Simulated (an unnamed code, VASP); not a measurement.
# Rb2PtF6 (Rb2PtF6 (P-3m1)) in two plane-wave programs

One calculation is typed for both programs; each brings its own data sets and cutoff. How far apart do they land? The cell is taken from a series of runs on this material, whose earlier steps may have relaxed or scaled it; both programs get it as it stands.

Program: the unnamed code. Level of theory: plane waves, with VASP 6.6.1 beside it; single point at PBEsol. Results are calculated unless marked as measured.

**1. The structure**

The cell holds 54 atoms: 12 Rb, 6 Pt and 36 F. Cell: a = 10.339 Å, b = 10.339 Å, c = 9.595 Å, α = 90.0°, β = 90.0°, γ = 120.0°. It derives from Rb2PtF6 (Rb2PtF6 (P-3m1)).

**2. The unnamed code: single point, PBEsol**

The unnamed code runs on its default PAW (the set named soft_2) files.

With cell and atoms fixed, the geometry can't cause a difference; cores, projectors, grids and the points listed under the comparison can.

The input, input.yaml:

```yaml
crystal:
  lattice:
    - [8.9535488491, 5.1693337242, 0.0]
    - [-8.9535487475, 5.169333723, 0.0]
    - [0.0, 0.0, 9.5947507322]
  atoms:
    - { symbol: Rb, position: [0.3333333333, 0.3333333367, 0.3559839202] }
    - { symbol: Rb, position: [0.3333333333, 0.3333333367, 0.8559839202] }
    - { symbol: Rb, position: [0.6666666667, 3.3e-09, 0.3559839202] }
    - { symbol: Rb, position: [0.6666666667, 3.3e-09, 0.8559839202] }
    - { symbol: Rb, position: [0.0, 0.66666667, 0.3559839202] }
    - { symbol: Rb, position: [0.0, 0.66666667, 0.8559839202] }
    - { symbol: Rb, position: [0.3333333333, 0.9999999967, 0.1440160798] }
    - { symbol: Rb, position: [0.3333333333, 0.9999999967, 0.6440160798] }
    - { symbol: Rb, position: [0.6666666667, 0.6666666633, 0.1440160798] }
    - { symbol: Rb, position: [0.6666666667, 0.6666666633, 0.6440160798] }
    - { symbol: Rb, position: [0.0, 0.33333333, 0.1440160798] }
    - { symbol: Rb, position: [0.0, 0.33333333, 0.6440160798] }
    - { symbol: Pt, position: [0.0, 0.0, 0.0] }
    - { symbol: Pt, position: [0.0, 0.0, 0.5] }
    - { symbol: Pt, position: [0.3333333333, 0.6666666667, 0.0] }
    - { symbol: Pt, position: [0.3333333333, 0.6666666667, 0.5] }
    - { symbol: Pt, position: [0.6666666667, 0.3333333333, 0.0] }
    - { symbol: Pt, position: [0.6666666667, 0.3333333333, 0.5] }
    - { symbol: F, position: [0.3333333333, 0.8255743003, 0.3898301554] }
    - { symbol: F, position: [0.3333333333, 0.8255743003, 0.8898301554] }
    - { symbol: F, position: [0.6666666667, 0.4922409669, 0.3898301554] }
    - { symbol: F, position: [0.6666666667, 0.4922409669, 0.8898301554] }
    - { symbol: F, position: [0.0, 0.1589076336, 0.3898301554] }
    - { symbol: F, position: [0.0, 0.1589076336, 0.8898301554] }
    - { symbol: F, position: [0.5077590331, 0.1744256997, 0.3898301554] }
    - { symbol: F, position: [0.5077590331, 0.1744256997, 0.8898301554] }
    - { symbol: F, position: [0.8410923664, 0.8410923664, 0.3898301554] }
    - { symbol: F, position: [0.8410923664, 0.8410923664, 0.8898301554] }
    - { symbol: F, position: [0.1744256997, 0.5077590331, 0.3898301554] }
    - { symbol: F, position: [0.1744256997, 0.5077590331, 0.8898301554] }
    - { symbol: F, position: [0.1589076336, 0.0, 0.3898301554] }
    - { symbol: F, position: [0.1589076336, 0.0, 0.8898301554] }
    - { symbol: F, position: [0.4922409669, 0.6666666667, 0.3898301554] }
    - { symbol: F, position: [0.4922409669, 0.6666666667, 0.8898301554] }
    - { symbol: F, position: [0.8255743003, 0.3333333333, 0.3898301554] }
    - { symbol: F, position: [0.8255743003, 0.3333333333, 0.8898301554] }
    - { symbol: F, position: [0.3333333333, 0.5077590331, 0.1101698447] }
    - { symbol: F, position: [0.3333333333, 0.5077590331, 0.6101698446] }
    - { symbol: F, position: [0.6666666667, 0.1744256997, 0.1101698447] }
    - { symbol: F, position: [0.6666666667, 0.1744256997, 0.6101698446] }
    - { symbol: F, position: [0.0, 0.8410923664, 0.1101698447] }
    - { symbol: F, position: [0.0, 0.8410923664, 0.6101698446] }
    - { symbol: F, position: [0.1589076336, 0.1589076336, 0.1101698447] }
    - { symbol: F, position: [0.1589076336, 0.1589076336, 0.6101698446] }
    - { symbol: F, position: [0.4922409669, 0.8255743003, 0.1101698447] }
    - { symbol: F, position: [0.4922409669, 0.8255743003, 0.6101698446] }
    - { symbol: F, position: [0.8255743003, 0.4922409669, 0.1101698447] }
    - { symbol: F, position: [0.8255743003, 0.4922409669, 0.6101698446] }
    - { symbol: F, position: [0.5077590331, 0.3333333333, 0.1101698447] }
    - { symbol: F, position: [0.5077590331, 0.3333333333, 0.6101698446] }
    - { symbol: F, position: [0.8410923664, 0.0, 0.1101698447] }
    - { symbol: F, position: [0.8410923664, 0.0, 0.6101698446] }
    - { symbol: F, position: [0.1744256997, 0.6666666667, 0.1101698447] }
    - { symbol: F, position: [0.1744256997, 0.6666666667, 0.6101698446] }
hamiltonian:
  xc: pbesol
  pseudopotentials: { kind: paw }
kpoints:
  mp_grid: { grid: [2, 2, 1] }
scf:
  occupations: { method: gaussian, width: 0.05 }
  n_extra_bands: 17
output:
  forces: true
  stress: true
  eigenvalues: true
  write_density: true
  write_potential: true
  elf: true
  volumetric_format: npy
```

Launch:

```
$ dft run input.yaml --threads 4 --pin off --max-ram 18432MiB --backend cpu --events-out ev --progress --plain --runs-dir out
```

Numbers of over 12 decimals in the logs are rounded to 6 here.

The program printed:

```text
scf.n_extra_bands = 17 over 234 filled bands (N_el = 468.0): the run solves 251 bands
Engine: dft, aarch64-unknown-linux-gnu
Pseudopotentials: kind: paw
Pseudopotential: Rb, paw, valence charge 9, recommended cutoff 420 eV (normal), Rb.paw
Pseudopotential: Pt, paw, valence charge 18, recommended cutoff 420 eV (normal), Pt.paw
Pseudopotential: F, paw, valence charge 7, recommended cutoff 420 eV (normal), F.paw
Functional definition: PBEsol
  exchange = pbesol_x
  correlation = pbesol_c
Crystal: 54 atoms, lattice volume = 888.165 Å³
Basis set: ecut = 420 eV, 17337 PW (Γ), exchange–correlation on 144×144×144 points (8 copies of the dense FFT grid, shifted against one another)
Bands: 251, of which v1, the nominal top of the filled ones, is band 234 counted from 1 (233 counted from 0)
Symmetry: 72 space group operations
Space group: P-3m1 (ITA 164), of the structure as read, at distance tolerance 9.6e-5 Å
k-points: 2 of 4
Non-local potential: Rb, projectors of the file, l = 0: 3, l = 1: 2, l = 2: 2
Non-local potential: Pt, projectors of the file, l = 0: 3, l = 1: 2, l = 2: 2, l = 3: 1
Non-local potential: F, projectors of the file, l = 0: 2, l = 1: 2, l = 2: 1
PAW form: soft (Blöchl's): semilocal exchange-correlation on the pseudo side does not see the compensation charge
PAW frozen core: Rb, regenerated for the run's functional, and the local potential with it (the file was generated under x = pbe(κ = 0.804, μ = 0.219515), c = pbe(β = 0.066725))
PAW frozen core: Pt, regenerated for the run's functional, and the local potential with it (the file was generated under x = pbe(κ = 0.804, μ = 0.219515), c = pbe(β = 0.066725))
PAW frozen core: F, regenerated for the run's functional, and the local potential with it (the file was generated under x = pbe(κ = 0.804, μ = 0.219515), c = pbe(β = 0.066725))
PAW one-centre angular grid: Rb, 110 points (default); XC on 64 Gauss nodes
PAW one-centre angular grid: Pt, 590 points (default); XC on 64 Gauss nodes
PAW one-centre angular grid: F, 110 points (default); XC on 64 Gauss nodes
Initial density: superposition of atomic densities (neutral atoms: chi_scale 0, normalization atom), corrected by the library's trained network
Initial wavefunctions: pseudopotential atomic-orbital guess
Functional: x = pbesol(κ = 0.804, μ = 0.123457), c = pbesol(β = 0.046)
SCF iter   1: F=—  HF=-141739.348310 eV  |F-HF|=—  |Δ(HF+E_count)|=         —  Δρ=1.29e-2  dr2=9.61e-1  ethr=1.77e-3  ⟨swp⟩=6.0  Hψ=2012  notcnv=0
preconditioner: auto → Resta (q_TF=auto, 2.452 Å⁻¹)  ε∞=5.3  [insulator: Δε(μ)=2.612 eV  Ē_g=12.339 eV  σ=0.050 eV  W_gap=1.00  n_scr=216 (ndim 8)  ℏωp=25.5 eV  f_vac=0.098  D(μ)=0.00/eV (n_scr^D=0)  ε∞_Penn≈5.3]
SCF iter   2: F=—  HF=-141739.122291 eV  |F-HF|=—  |Δ(HF+E_count)|=   2.26e-1  Δρ=3.22e-3  dr2=6.94e-2  ethr=2.05e-4  ⟨swp⟩=3.0  Hψ=1008  notcnv=0  defer=10
SCF iter   3: F=—  HF=-141739.110742 eV  |F-HF|=—  |Δ(HF+E_count)|=   1.15e-2  Δρ=1.03e-3  dr2=6.49e-3  ethr=1.48e-5  ⟨swp⟩=2.0  Hψ=764  notcnv=0  defer=10
SCF iter   4: F=—  HF=-141739.111598 eV  |F-HF|=—  |Δ(HF+E_count)|=   8.56e-4  Δρ=3.06e-4  dr2=6.16e-4  ethr=1.39e-6  ⟨swp⟩=2.0  Hψ=708  notcnv=0  defer=10
SCF iter   5: F=—  HF=-141739.111993 eV  |F-HF|=—  |Δ(HF+E_count)|=   3.95e-4  Δρ=4.83e-5  dr2=2.44e-5  ethr=1.32e-7  ⟨swp⟩=2.5  Hψ=888  notcnv=0  defer=10
SCF iter   6: F=—  HF=-141739.111462 eV  |F-HF|=—  |Δ(HF+E_count)|=   5.32e-4  Δρ=1.21e-5  dr2=1.99e-6  ethr=5.21e-9  ⟨swp⟩=2.0  Hψ=912  notcnv=0  defer=10
SCF iter   7: F=—  HF=-141739.111463 eV  |F-HF|=—  |Δ(HF+E_count)|=   1.29e-6  Δρ=3.37e-6  dr2=1.71e-7  ethr=4.26e-10  ⟨swp⟩=2.0  Hψ=812  notcnv=0  defer=10
SCF iter   8: F=-141739.111463 eV  HF=-141739.111463 eV  |F-HF|=8.88e-9  |Δ(HF+E_count)|=   8.53e-8  Δρ=8.71e-7  dr2=7.98e-9  ethr=2.14e-11  ⟨swp⟩=13.0  Hψ=3963  notcnv=0
SCF 1 converged in 8 iterations: F = -141739.111463 eV  dr2 = 7.98e-9
  greatest PAW one-centre occupation: 1.000 electrons in one spin orbital (limit 2), on the Pt atom at site 17 (counted from 0), in its partial waves of l = 0
SCF converged after 8 iterations
Free energy (F): -141739.111463 eV
Harris-Foulkes:  -141739.111463 eV  (|F-HF|=8.88e-9)
Internal energy: -141739.111463 eV  (E = F + TS)
E sigma→0 (E₀):  -141739.111463 eV
Fermi energy:    5.490996 eV
--- Per-component energies (eV) ---
  E_band       = -4671.037988
  E_kinetic    = 13505.221842
  E_local      = -49420.914980  (includes V_loc(G=0)·N_el)
  E_nonlocal   = 5968.420473
  E_hartree    = 18448.162798
  E_xc         = -5925.723947
  E_vxc        = -7075.819404  (∫ρ·V_xc dr)
  E_paw        = -93681.856534  (= ΣΔE_a)
  E_vpaw       = -4544.339553  (= ΣTr[D̂ρ^β])
  E_aug_tail   = 0.073011  (compensation charges beyond the density's cutoff)
  E_ewald      = -30637.227997
  E_core_change = 4.733871  (= ΣΔE_core)
  E_smearing   = -0.000000  (= −TS)
  E_closure    = -0.000000  (closes the sum)
  Σ components = -141739.111463   (vs F -141739.111463, Δ=0.00e0)
--- Forces (eV/Å), atoms counted from 1 ---
  atom   1  Rb     0.00000000     0.00000000     0.02698973
  atom   2  Rb     0.00000000     0.00000000     0.02698973
  atom   3  Rb     0.00000000     0.00000000     0.02698973
  atom   4  Rb     0.00000000     0.00000000     0.02698973
  atom   5  Rb     0.00000000     0.00000000     0.02698973
  atom   6  Rb     0.00000000     0.00000000     0.02698973
  atom   7  Rb    -0.00000000    -0.00000000    -0.02698973
  atom   8  Rb    -0.00000000    -0.00000000    -0.02698973
  atom   9  Rb    -0.00000000    -0.00000000    -0.02698973
  atom  10  Rb     0.00000000    -0.00000000    -0.02698973
  atom  11  Rb    -0.00000000    -0.00000000    -0.02698973
  atom  12  Rb    -0.00000000    -0.00000000    -0.02698973
  atom  13  Pt    -0.00000000    -0.00000000     0.00000000
  atom  14  Pt    -0.00000000     0.00000000     0.00000000
  atom  15  Pt    -0.00000000     0.00000000     0.00000000
  atom  16  Pt    -0.00000000     0.00000000     0.00000000
  atom  17  Pt    -0.00000000    -0.00000000     0.00000000
  atom  18  Pt     0.00000000     0.00000000     0.00000000
  atom  19  F      0.09329930    -0.05386638     0.07962514
  atom  20  F      0.09329930    -0.05386638     0.07962514
  atom  21  F      0.09329930    -0.05386638     0.07962514
  atom  22  F      0.09329930    -0.05386638     0.07962514
  atom  23  F      0.09329930    -0.05386638     0.07962514
  atom  24  F      0.09329930    -0.05386638     0.07962514
[...]
atom  47  F     -0.00000000    -0.10773275    -0.07962514
  atom  48  F     -0.00000000    -0.10773275    -0.07962514
  atom  49  F      0.09329930     0.05386638    -0.07962514
  atom  50  F      0.09329930     0.05386638    -0.07962514
  atom  51  F      0.09329930     0.05386638    -0.07962514
  atom  52  F      0.09329930     0.05386638    -0.07962514
  atom  53  F      0.09329930     0.05386638    -0.07962514
  atom  54  F      0.09329930     0.05386638    -0.07962514
  max |Σ_I F_I| component: 7.91e-16 eV/Å
--- Stress (GPa, compression-positive) ---
       -0.753217       0.000000      -0.000000
        0.000000      -0.753217      -0.000000
       -0.000000      -0.000000      -0.478989
  P = ⅓ Tr σ = -0.6618 GPa (-6.618 kbar)
--- Band table (eV) ---
  k-point 0: bands = [... 230 lower, 4.0985, 4.0985, 4.1760, 4.1760, 6.9307, 6.9307, 6.9307, 6.9307, ... 13 higher]
  k-point 1: bands = [... 230 lower, 4.1254, 4.1254, 4.1663, 4.1760, 6.8055, 6.8213, 6.9213, 6.9213, ... 13 higher]
```

It took 11 s on 4 threads of Arm Neoverse V2, shared host; peak memory 2.3 GiB.

The run ends at a pressure of -0.66 GPa, with forces up to 0.13 eV/Å.

(Part 1 of 2 ends here.)

[Lines on the potential files, build, host, timing and source positions are cut from VASP's logs without a mark.]

[Logs are printed without paths, hosts, clocks, repeated set-up lines and the standing remarks that a program may print on its own settings, such as how far it seeks lower states.]

[Hosts, paths, dates, database ids (printed as entryN), source tags and the programs' standing remarks are cut or masked in the printed files.]
